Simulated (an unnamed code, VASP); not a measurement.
# Cross-check of SrGeO3 between VASP and the unnamed code

One calculation is typed for both programs; each brings its own data sets and cutoff. How far apart do they land? The cell is taken from a series of VASP runs on this material, whose earlier steps may have relaxed, scaled or displaced it; both programs get it as it stands.

Calculated with the unnamed code; plane waves, with VASP 6.6.1 beside it; band structure at HSE06.

## (1) The structure

Symmetry: Pm-3m, No. 221, cubic system. The conventional cell has a = 3.857 Å, b = 3.857 Å, c = 3.857 Å, α = 90.00°, β = 90.00°, γ = 90.00°. Sr has 12 O at 2.73 Å nearest. Ge has 6 O at 1.93 Å nearest. O has 2 Ge at 1.93 Å and 4 Sr at 2.73 Å nearest. Farther neighbours and most contacts between anions are not listed.

## (2) VASP: band structure, HSE06

Levels along a path test the potential and the projectors away from the mesh points.

Lines of VASP's logs that name or quote its potential files are left out.

The run reads the wave functions of an earlier VASP run, which isn't shown here.

Contents of INCAR:

```
SYSTEM = SrGeO3
PREC = Accurate
ENCUT = 460
EDIFF = 1E-06
NELM = 100
ISMEAR = 0
SIGMA = 0.03
LREAL = .FALSE.
ALGO = Normal
LHFCALC = .TRUE.
AEXX = 0.25
GGA = PE
HFSCREEN = 0.2
LASPH = .TRUE.
NBANDS = 27
PRECFOCK = Fast
LORBIT = 11
LWAVE = .FALSE.
LCHARG = .FALSE.
KPAR = 4
```

Contents of POSCAR:

```
SrGeO3
1.0
    3.8568100000      0.0000000000      0.0000000000
    0.0000000000      3.8568100000      0.0000000000
    0.0000000000      0.0000000000      3.8568100000
Sr Ge O
1 1 3
Direct
    0.0000000000      0.0000000000      0.0000000000
    0.5000000000      0.5000000000      0.5000000000
    0.0000000000      0.5000000000      0.5000000000
    0.5000000000      0.0000000000      0.5000000000
    0.5000000000      0.5000000000      0.0000000000
```

Contents of KPOINTS:

```
Automatic mesh
0
Gamma
4 4 4
0 0 0
```

Contents of KPOINTS_OPT:

```
Line mode
8
Line-mode
Reciprocal
  0.00000000   0.00000000   0.00000000 GAMMA
  0.00000000   0.50000000   0.00000000 X

  0.00000000   0.50000000   0.00000000 X
  0.50000000   0.50000000   0.00000000 M

  0.50000000   0.50000000   0.00000000 M
  0.00000000   0.00000000   0.00000000 GAMMA

  0.00000000   0.00000000   0.00000000 GAMMA
  0.50000000   0.50000000   0.50000000 R

  0.50000000   0.50000000   0.50000000 R
  0.00000000   0.50000000   0.00000000 X

  0.50000000   0.50000000   0.00000000 M
  0.50000000   0.50000000   0.50000000 R
```

Potentials, in the order of the species: Sr_sv, Ge_d and O (PBE family, release 64).

Launch:

```
$ mpirun -np 4 vasp_std
```

Numbers of over 12 decimals in the logs are rounded to 6 here.

What it wrote:

```text
[banner, memory and clock lines left out]
running    4 mpi-ranks, on    1 nodes
 distrk:  each k-point on    1 cores,    4 groups
 distr:  one band on    1 cores,    1 groups

 POSCAR found type information on POSCAR SrGeO
 POSCAR found :  3 types and       5 ions
 LDA part: xc-table for (Slater+PW92), standard interpolation
 found WAVECAR, reading the header
 POSCAR, INCAR and KPOINTS ok, starting setup
 FFT: planning ... GRIDC
 FFT: planning ... GRID_SOFT
 FFT: planning ... GRID
 reading WAVECAR
 the WAVECAR file was read successfully
 initial charge from wavefunction
 entering main loop
       N       E                     dE             d eps       ncg     rms          rms(c)
DAV:   1    -0.395072198115E+02   -0.39507E+02   -0.29113E+00   702   0.220E+01    0.438E+00
DAV:   2    -0.394869013713E+02    0.20318E-01   -0.19542E-01   602   0.324E+00    0.260E+00
DAV:   3    -0.394726859895E+02    0.14215E-01   -0.67577E-02   665   0.183E+00    0.132E+00
DAV:   4    -0.394725901495E+02    0.95840E-04   -0.55755E-03   706   0.725E-01    0.732E-01
DAV:   5    -0.394716465347E+02    0.94361E-03   -0.10768E-03   781   0.461E-01    0.456E-01
DAV:   6    -0.394714591971E+02    0.18734E-03   -0.33758E-04   725   0.180E-01    0.289E-01
DAV:   7    -0.394713951705E+02    0.64027E-04   -0.27086E-05   719   0.600E-02    0.176E-01
DAV:   8    -0.394713729994E+02    0.22171E-04   -0.15634E-05   677   0.385E-02    0.104E-01
DAV:   9    -0.394713664572E+02    0.65422E-05   -0.47062E-06   661   0.206E-02    0.614E-02
DAV:  10    -0.394713644584E+02    0.19988E-05   -0.11439E-06   450   0.115E-02    0.368E-02
DAV:  11    -0.394713638407E+02    0.61770E-06   -0.53855E-07   412   0.769E-03
   1 F= -.39471364E+02 E0= -.39471364E+02  d E =-.194658E-32
 Start KPOINTS_OPT (optional k-point list driver)
k-point batch [1-10\48]
       N       E                     dE             ncg
DAV:   1    -0.140663590387E+03   -0.57423E+04      718
DAV:   2    -0.407144325244E+04   -0.39308E+04      616
DAV:   3    -0.462710784175E+04   -0.55566E+03      648
DAV:   4    -0.465857338343E+04   -0.31466E+02      729
DAV:   5    -0.465962516668E+04   -0.10518E+01      818
DAV:   6    -0.465965383659E+04   -0.28670E-01      752
DAV:   7    -0.465965488042E+04   -0.10438E-02      776
DAV:   8    -0.465965491103E+04   -0.30608E-04      735
DAV:   9    -0.465965491183E+04   -0.80455E-06      537
[...]
k-point batch [41-48\48]
       N       E                     dE             ncg
DAV:   1     0.186275713319E+04   -0.12216E+05      591
DAV:   2    -0.119002631404E+04   -0.30528E+04      500
DAV:   3    -0.162960007981E+04   -0.43957E+03      483
DAV:   4    -0.165240301816E+04   -0.22803E+02      583
DAV:   5    -0.165346305200E+04   -0.10600E+01      677
DAV:   6    -0.165350412381E+04   -0.41072E-01      600
DAV:   7    -0.165350617519E+04   -0.20514E-02      717
DAV:   8    -0.165350624440E+04   -0.69208E-04      637
DAV:   9    -0.165350624603E+04   -0.16300E-05      461
DAV:  10    -0.165350624612E+04   -0.91354E-07      421
```

Hardware: 4 MPI ranks of Intel Xeon Platinum 8259CL at 2.50GHz (Skylake/Cascade Lake), shared host.

Parts of OUTCAR (step 2):

```text
ion  position               nearest neighbor table
   1  0.000  0.000  0.000-   3 2.73   4 2.73   5 2.73   3 2.73   4 2.73   3 2.73   5 2.73   3 2.73
                             4 2.73   5 2.73   4 2.73   5 2.73   2 3.34   2 3.34   2 3.34   2 3.34
   2  0.500  0.500  0.500-   3 1.93   4 1.93   5 1.93   5 1.93   4 1.93   3 1.93   1 3.34   1 3.34
                             1 3.34   1 3.34   1 3.34   1 3.34   1 3.34   1 3.34
   3  0.000  0.500  0.500-   2 1.93   2 1.93   1 2.73   1 2.73   1 2.73   1 2.73
   4  0.500  0.000  0.500-   2 1.93   2 1.93   1 2.73   1 2.73   1 2.73   1 2.73
   5  0.500  0.500  0.000-   2 1.93   2 1.93   1 2.73   1 2.73   1 2.73   1 2.73

  LATTYP: Found a simple cubic cell.
 ALAT       =     3.8568100000

 Subroutine GETGRP returns: Found 48 space group operations
 (whereof 48 operations were pure point group operations)

The static configuration has the point symmetry O_h .

 Found     10 irreducible k-points:

   k-points           NKPTS =     10   k-points in BZ     NKDIM =     64   number of bands    NBANDS=     27

   dimension x,y,z NGX =    28 NGY =   28 NGZ =   28
   dimension x,y,z NGXF=    56 NGYF=   56 NGZF=   56

   ENCUT  =  460.0 eV  33.81 Ry    5.81 a.u.   6.74  6.74  6.74*2*pi/ulx,y,z

   NELECT =      42.0000    total number of electrons

 k-points in reciprocal lattice and weights: Automatic mesh
   0.00000000  0.00000000  0.00000000       0.016
   0.25000000  0.00000000  0.00000000       0.094
   0.50000000  0.00000000  0.00000000       0.047
   0.25000000  0.25000000  0.00000000       0.188
   0.50000000  0.25000000  0.00000000       0.188
   0.50000000  0.50000000  0.00000000       0.047
   0.25000000  0.25000000  0.25000000       0.125
   0.50000000  0.25000000  0.25000000       0.188
   0.50000000  0.50000000  0.25000000       0.094
   0.50000000  0.50000000  0.50000000       0.016

  exchange ACFDT corr.  =         0.00000000  see jH, gK, PRB 81, 115126

 average (electrostatic) potential at core
       1 -29.8343       2 -67.9547       3 -63.3586       4 -63.3586       5 -63.3586

 E-fermi :   3.2876

 k-point     1 :       0.0000    0.0000    0.0000
  band No.  band energies     occupation
    ...
     17       1.7078      2.00000
     18       1.7078      2.00000
     19       2.3196      2.00000
     20       2.3196      2.00000
     21       2.3196      2.00000
     22       4.4773      0.00000
     23      10.3893      0.00000
     24      10.3893      0.00000
     25      11.8558      0.00000
     26      12.5383      0.00000
    ...

 k-point     2 :       0.2500    0.0000    0.0000
  band No.  band energies     occupation
    ...
     17       1.2643      2.00000
     18       1.4399      2.00000
     19       1.4399      2.00000
     20       2.0398      2.00000
     21       2.0398      2.00000
     22       6.7831      0.00000
     23      11.4093      0.00000
     24      11.4113      0.00000
     25      12.8651      0.00000
     26      13.2132      0.00000
    ...

 k-point     3 :       0.5000    0.0000    0.0000
  band No.  band energies     occupation
    ...
     17       0.8760      2.00000
     18       1.2683      2.00000
     19       1.2683      2.00000
     20       1.7066      2.00000
     21       1.7066      2.00000
     22       9.3667      0.00000
     23      12.4863      0.00000
     24      12.6851      0.00000
     25      13.2833      0.00000
     26      14.8291      0.00000
    ...

  energy-cutoff  :      460.00
  volume of cell :       57.37
      direct lattice vectors                 reciprocal lattice vectors
     3.856810000  0.000000000  0.000000000     0.259281634  0.000000000  0.000000000
     0.000000000  3.856810000  0.000000000     0.000000000  0.259281634  0.000000000
     0.000000000  0.000000000  3.856810000     0.000000000  0.000000000  0.259281634

 POSITION                                       TOTAL-FORCE (eV/Angst)
 -----------------------------------------------------------------------------------
      0.00000      0.00000      0.00000         0.000000      0.000000      0.000000
      1.92840      1.92840      1.92840         0.000000      0.000000      0.000000
      0.00000      1.92840      1.92840         0.000000      0.000000      0.000000
      1.92840      0.00000      1.92840         0.000000      0.000000      0.000000
      1.92840      1.92840      0.00000         0.000000      0.000000      0.000000
 -----------------------------------------------------------------------------------
    total drift:                               -0.000008     -0.000002     -0.000002

  FREE ENERGIE OF THE ION-ELECTRON SYSTEM (eV)
  ---------------------------------------------------
  free  energy   TOTEN  =       -39.4713638407 eV

  energy  without entropy=      -39.4713638407  energy(sigma->0) =      -39.47136384

 total charge
# of ion       s       p       d       tot
------------------------------------------
    1        1.998   5.848   0.185   8.031
    2        0.849   1.038  10.407  12.295
    3        1.563   3.545   0.000   5.108
    4        1.563   3.545   0.000   5.108
    5        1.563   3.545   0.000   5.108
--------------------------------------------------
tot          7.535  17.522  10.593  35.650

[... 3 further parts left out ...]
```

(Part 1 of 2 ends here.)

[Lines on the potential files, build, host, timing and source positions are cut from VASP's logs without a mark.]

[Logs are printed without paths, hosts, clocks, repeated set-up lines and the standing remarks that a program may print on its own settings, such as how far it seeks lower states.]

[Hosts, paths, dates, database ids (printed as entryN), source tags and the programs' standing remarks are cut or masked in the printed files.]
